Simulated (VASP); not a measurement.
# ZnPt3 (Pm-3m) in VASP: notebook

One crystal, ZnPt3, is run at these levels: PBE+D3(BJ); tasks: single point, relaxation of cell and atoms.

Everything below comes from runs of VASP 6.6.1. Logs are shortened: lines on timing, memory, paths and dates and some standing lists are left out, and cuts for length are marked.

## Step 1: Starting point

It takes space group Pm-3m (No. 221, cubic). The conventional cell has a = 3.884 Å, b = 3.884 Å, c = 3.884 Å, α = 90.00°, β = 90.00°, γ = 90.00°. Around Zn (site symmetry m-3m) lie 12 Pt at 2.75 Å. Pt (site symmetry 4/mmm) is surrounded by 4 Zn at 2.75 Å and 8 Pt at 2.75 Å.

The cell comes from a database or a generator and needn't be the stable form of this composition.

## Step 2: Single point, PBE+D3(BJ)

Contents of INCAR:

```
SYSTEM = ZnPt3
PREC     = Accurate       ! precision mode
ENCUT    = 520            ! plane-wave cutoff, eV
EDIFF    = 1E-6           ! SCF threshold, eV
ISMEAR   = 0              ! smearing method
SIGMA    = 0.1            ! smearing width, eV
LREAL    = .False.        ! projectors in reciprocal space
LASPH    = .True.         ! aspherical terms in the spheres
NELM     = 80             ! most SCF steps
ALGO     = Fast           ! electronic algorithm
ISIF     = 2              ! what is computed and relaxed
LWAVE    = .False.        ! write WAVECAR
LCHARG   = .True.         ! write CHGCAR
GGA      = PE             ! functional
IVDW     = 12             ! dispersion correction
LELF     = .True.         ! ELF
LVHAR    = .True.       
NBANDS   = 29             ! bands
```

Contents of KPOINTS:

```
Automatic mesh
0
Gamma
  12 12 12
  0 0 0
```

Contents of POSCAR:

```
ZnPt3
1.0
    3.8844180289      0.0000000000      0.0000000000
    0.0000000000      3.8844180289      0.0000000000
    0.0000000000      0.0000000000      3.8844180289
Zn Pt
1 3
Direct
    0.0000000000      0.0000000000      0.0000000000
    0.5000000000      0.5000000000      0.0000000000
    0.5000000000      0.0000000000      0.5000000000
    0.0000000000      0.5000000000      0.5000000000
```

Potentials or basis: VASP PAW PBE potentials, release 64 (Zn, Pt).

Run with:

```console
$ cat potpaw_PBE.64/Zn/POTCAR potpaw_PBE.64/Pt/POTCAR > POTCAR
$ mpirun -np 1 vasp_std > vasp.out
```

OUTCAR:

```text
SYSTEM = ZnPt3
   PREC = Accurate
   ENCUT = 520
   EDIFF = 1E-6
   ISMEAR = 0
   LREAL = .False.
   LASPH = .True.
   NELM = 80
   ISIF = 2
   GGA = PE
   IVDW = 12
 IVDW          = 12

 ion  position               nearest neighbor table
   1  0.000  0.000  0.000-   2 2.75   3 2.75   4 2.75   3 2.75   4 2.75   2 2.75   4 2.75   4 2.75
                             2 2.75   3 2.75   3 2.75   2 2.75
   2  0.500  0.500  0.000-   1 2.75   3 2.75   4 2.75   3 2.75   4 2.75   1 2.75   3 2.75   3 2.75
                             1 2.75   4 2.75   4 2.75   1 2.75
   3  0.500  0.000  0.500-   1 2.75   2 2.75   4 2.75   1 2.75   2 2.75   2 2.75   4 2.75   2 2.75
                             1 2.75   4 2.75   1 2.75   4 2.75
   4  0.000  0.500  0.500-   1 2.75   2 2.75   3 2.75   1 2.75   2 2.75   1 2.75   3 2.75   1 2.75
                             2 2.75   3 2.75   2 2.75   3 2.75

  LATTYP: Found a simple cubic cell.
 ALAT       =     3.8844180289

  Lattice vectors:

 A1 = (   3.8844180289,   0.0000000000,   0.0000000000)
 A2 = (   0.0000000000,   3.8844180289,   0.0000000000)
 A3 = (   0.0000000000,   0.0000000000,   3.8844180289)

Analysis of symmetry for initial positions (statically):
=====================================================================
 Subroutine PRICEL returns:
 Original cell was already a primitive cell.

 Routine SETGRP: Setting up the symmetry group for a
 simple cubic supercell.

 Subroutine GETGRP returns: Found 48 space group operations
 (whereof 48 operations were pure point group operations)
 out of a pool of 48 trial point group operations.

The static configuration has the point symmetry O_h .

Analysis of symmetry for dynamics (positions and initial velocities):
=====================================================================
 Subroutine PRICEL returns:
 Original cell was already a primitive cell.

 Routine SETGRP: Setting up the symmetry group for a
 simple cubic supercell.

 Subroutine GETGRP returns: Found 48 space group operations
 (whereof 48 operations were pure point group operations)
 out of a pool of 48 trial point group operations.

The dynamic configuration has the point symmetry O_h .

 Subroutine INISYM returns: Found 48 space group operations
 (whereof 48 operations are pure point group operations),
 and found     1 'primitive' translations

----------------------------------------------------------------------------------------

                                     Primitive cell

  volume of cell :      58.6108

  direct lattice vectors                    reciprocal lattice vectors
     3.884418029  0.000000000  0.000000000     0.257438822  0.000000000  0.000000000
     0.000000000  3.884418029  0.000000000     0.000000000  0.257438822  0.000000000
     0.000000000  0.000000000  3.884418029     0.000000000  0.000000000  0.257438822

  length of vectors
     3.884418029  3.884418029  3.884418029     0.257438822  0.257438822  0.257438822

  position of ions in fractional coordinates (direct lattice)
     0.000000000  0.000000000  0.000000000
     0.500000000  0.500000000  0.000000000
     0.500000000  0.000000000  0.500000000
     0.000000000  0.500000000  0.500000000

  ion indices of the primitive-cell ions
   primitive index   ion index
                 1           1
                 2           2
                 3           3
                 4           4

----------------------------------------------------------------------------------------

 KPOINTS: Automatic mesh

Automatic generation of k-mesh.
 Grid dimensions read from file:
 generate k-points for:   12   12   12

 Generating k-lattice:

  Cartesian coordinates                     Fractional coordinates (reciprocal lattice)
     0.021453235  0.000000000  0.000000000     0.083333333  0.000000000  0.000000000
     0.000000000  0.021453235  0.000000000     0.000000000  0.083333333  0.000000000
     0.000000000  0.000000000  0.021453235     0.000000000  0.000000000  0.083333333

  Length of vectors
     0.021453235  0.021453235  0.021453235

  Shift w.r.t. Gamma in fractional coordinates (k-lattice)
     0.000000000  0.000000000  0.000000000

 Subroutine IBZKPT returns following result:
 ===========================================

 Found     84 irreducible k-points:

 Following reciprocal coordinates:
            Coordinates               Weight
  0.000000  0.000000  0.000000      1.000000
  0.083333  0.000000  0.000000      6.000000
  0.166667  0.000000  0.000000      6.000000
  0.250000  0.000000  0.000000      6.000000
  0.333333  0.000000  0.000000      6.000000
  0.416667  0.000000  0.000000      6.000000
[... 16 lines left out ...]
  0.333333  0.333333  0.000000     12.000000
  0.416667  0.333333  0.000000     24.000000
 [... further k-points ...]
   k-points           NKPTS =     84   k-points in BZ     NKDIM =     84   number of bands    NBANDS=     29
   number of dos      NEDOS =    301   number of ions     NIONS =      4
   total plane-waves  NPLWV =  27000
   dimension x,y,z NGX =    30 NGY =   30 NGZ =   30
   dimension x,y,z NGXF=    60 NGYF=   60 NGZF=   60
   ions per type =               1   3
   NGX,Y,Z   is equivalent  to a cutoff of  12.84, 12.84, 12.84 a.u.
   NGXF,Y,Z  is equivalent  to a cutoff of  25.68, 25.68, 25.68 a.u.
 SYSTEM =  ZnPt3
   PREC   = accura    normal or accurate (medium, high low for compatibility)
   ISTART =      0    job   : 0-new  1-cont  2-samecut
   ICHARG =      2    charge: 1-file 2-atom 10-const
   ISPIN  =      1    spin polarized calculation?
   LNONCOLLINEAR =      F non collinear calculations
   LSORBIT =      F    spin-orbit coupling
   LASPH  =      T    aspherical Exc in radial PAW
   ENCUT  =  520.0 eV  38.22 Ry    6.18 a.u.   7.22  7.22  7.22*2*pi/ulx,y,z
   NELM   =     80;   NELMIN=  2; NELMDL= -5     # of ELM steps
   EDIFF  = 0.1E-05   stopping-criterion for ELM
   LREAL  =      F    real-space projection
   EDIFFG = 0.1E-04   stopping-criterion for IOM
   NSW    =      0    number of steps for IOM
   IBRION =     -1    ionic relax: 0-MD 1-quasi-New 2-CG
   NFREE  =      0    steps in history (QN), initial steepest desc. (CG)
   ISIF   =      2    stress and relaxation
   ISYM   =      2    0-nonsym 1-usesym 2-fastsym
   POTIM  = 0.5000    time-step for ionic-motion
   TEBEG  =    0.0;   TEEND  =   0.0 temperature during run
   PSTRESS=    0.0 pullay stress
   NELECT =      42.0000    total number of electrons
   NUPDOWN=      -1.0000    fix difference up-down
   EMIN   =  10.00;   EMAX   =-10.00  energy-range for DOS
   EFERMI =   0.00;   METHOD = LEGACY
   ISMEAR =     0;   SIGMA  =   0.10  broadening in eV -4-tet -1-fermi 0-gaus
   EFERMI_NEDOS =   21; number of points for ismear=-14 and -15
   IALGO  =     68    algorithm
   IMIX   =      4    mixing-type and parameters
     AMIX     =   0.40;   BMIX     =  1.00
     AMIX_MAG =   1.60;   BMIX_MAG =  1.00
  volume/ion in A,a.u.               =      14.65        98.88
  Fermi-wavevector in a.u.,A,eV,Ry     =   1.464981  2.768413 29.200403  2.146169
  Thomas-Fermi vector in A             =   2.580892
   LORBIT       =      0    0 simple, 1 ext, 2 COOP (PROOUT), +10 PAW based schemes
   GGA     = PE    functional components
   LHFCALC =     F    Hartree Fock is set to
   AEXX    =    0.0000 exact exchange contribution
   IVDW    =    12    specifies the selected vdW correction
   LEPSILON=     F    determine dielectric tensor
   LRPA    =     F    only Hartree local field effects (RPA)
 non-spin polarized calculation
 RMM-DIIS sequential band-by-band and
 Gauss-broadening in eV      SIGMA  =   0.10
  energy-cutoff  :      520.00
  volume of cell :       58.61
 maximum number of plane-waves:      1596
 NGX is ok and might be reduce to    30
   NGX = 15   NGY = 15   NGZ = 15

 number of electron      41.9999959 magnetization

 Free energy of the ion-electron system (eV)
  ---------------------------------------------------
  ext. energy  EPLUGINS =         0.00000000
  ---------------------------------------------------
  free energy    TOTEN  =       -20.63481455 eV

  energy without entropy =      -20.61694380  energy(sigma->0) =      -20.62587918

 E-fermi :   9.3368     XC(G=0): -13.1978

 val. band max:        9.3325647665   @ k =   0.3333   0.1667   0.1667
 cond. band min:       9.3375470483   @ k =   0.5000   0.5000   0.1667
 fundamental gap:      0.0049822818
 Fermi energy:         9.3368115172

 k-point     1 :       0.0000    0.0000    0.0000
  band No.  band energies     occupation
      1      -0.8738      2.00000
      2       1.8712      2.00000
      3       1.8712      2.00000
      4       2.1134      2.00000
      5       2.1134      2.00000
      6       2.1134      2.00000
[... 21 lines left out ...]
     28      19.3450      0.00000
     29      19.3450      0.00000

 k-point     2 :       0.0833    0.0000    0.0000
  band No.  band energies     occupation
      1      -0.7842      2.00000
      2       1.8954      2.00000
      3       1.9037      2.00000
      4       2.1295      2.00000
      5       2.1390      2.00000
      6       2.1390      2.00000
[... 21 lines left out ...]
     28      19.4191      0.00000
     29      19.4194      0.00000

 k-point     3 :       0.1667    0.0000    0.0000
  band No.  band energies     occupation
      1      -0.5189      2.00000
      2       1.9602      2.00000
      3       1.9923      2.00000
      4       2.1748      2.00000
      5       2.2119      2.00000
      6       2.2119      2.00000
[... 21 lines left out ...]
     28      19.4683      0.00000
     29      19.4683      0.00000

 k-point     4 :       0.2500    0.0000    0.0000
  band No.  band energies     occupation
      1      -0.0903      2.00000
      2       2.0446      2.00000
      3       2.1118      2.00000
      4       2.2396      2.00000
      5       2.3188      2.00000
      6       2.3188      2.00000
[... 597 lines left out ...]
     28      18.9926      0.00000
     29      21.1227      0.00000

 k-point    23 :       0.3333    0.3333    0.0000
  band No.  band energies     occupation
      1       1.5709      2.00000
      2       2.3446      2.00000
      3       2.4674      2.00000
      4       2.5122      2.00000
      5       2.5139      2.00000
      6       2.5661      2.00000
[... 21 lines left out ...]
     28      19.8258      0.00000
     29      20.5606      0.00000

 k-point    24 :       0.4167    0.3333    0.0000
  band No.  band energies     occupation
      1       2.0345      2.00000
      2       2.4019      2.00000
      3       2.4985      2.00000
      4       2.5450      2.00000
      5       2.5577      2.00000
      6       2.6641      2.00000
[... 21 lines left out ...]
     28      19.6493      0.00000
     29      20.2499      0.00000

 [... further k-points ...]

------------------------ aborting loop because EDIFF is reached ----------------------------------------

 Edisp (eV)   -2.77659

 E8    (eV) :    -1.2533

  FORCE on cell =-STRESS in cart. coord.  units (eV):
  Direction    XX          YY          ZZ          XY          YZ          ZX
  --------------------------------------------------------------------------------------
  -------------------------------------------------------------------------------------
  Total       0.01691     0.01691     0.01691    -0.00000    -0.00000     0.00000
  in kB       0.46223     0.46223     0.46223    -0.00000    -0.00000     0.00000
  external pressure =        0.46 kB  Pullay stress =        0.00 kB

 VOLUME and BASIS-vectors are now :
 -----------------------------------------------------------------------------
  energy-cutoff  :      520.00
  volume of cell :       58.61
      direct lattice vectors                 reciprocal lattice vectors
     3.884418029  0.000000000  0.000000000     0.257438822  0.000000000  0.000000000
     0.000000000  3.884418029  0.000000000     0.000000000  0.257438822  0.000000000
     0.000000000  0.000000000  3.884418029     0.000000000  0.000000000  0.257438822

 POSITION                                       TOTAL-FORCE (eV/Angst)
 -----------------------------------------------------------------------------------
      0.00000      0.00000      0.00000         0.000000      0.000000      0.000000
      1.94221      1.94221      0.00000         0.000000      0.000000      0.000000
      1.94221      0.00000      1.94221         0.000000      0.000000      0.000000
      0.00000      1.94221      1.94221         0.000000      0.000000      0.000000
 -----------------------------------------------------------------------------------
    total drift:                                0.000000      0.000000     -0.000000

  FREE ENERGIE OF THE ION-ELECTRON SYSTEM (eV)
  ---------------------------------------------------
  free  energy   TOTEN  =       -23.4114094412 eV

  energy  without entropy=      -23.3935386913  energy(sigma->0) =      -23.40247407
```

It took 65 s on 1 thread of AMD EPYC 9R45 (Zen 5), shared host; peak memory 0.24 GiB.

What came out:

* Free energy: -23.4114 eV
* Pressure: 0.0 GPa
* Band gap on the k mesh: none (metal or under the smearing width)
* Dispersion energy per atom: -0.694 eV

Caveat: pairwise dispersion overbinds metals, which lowers pressure and volume.

(Part 1 of 2 ends here.)
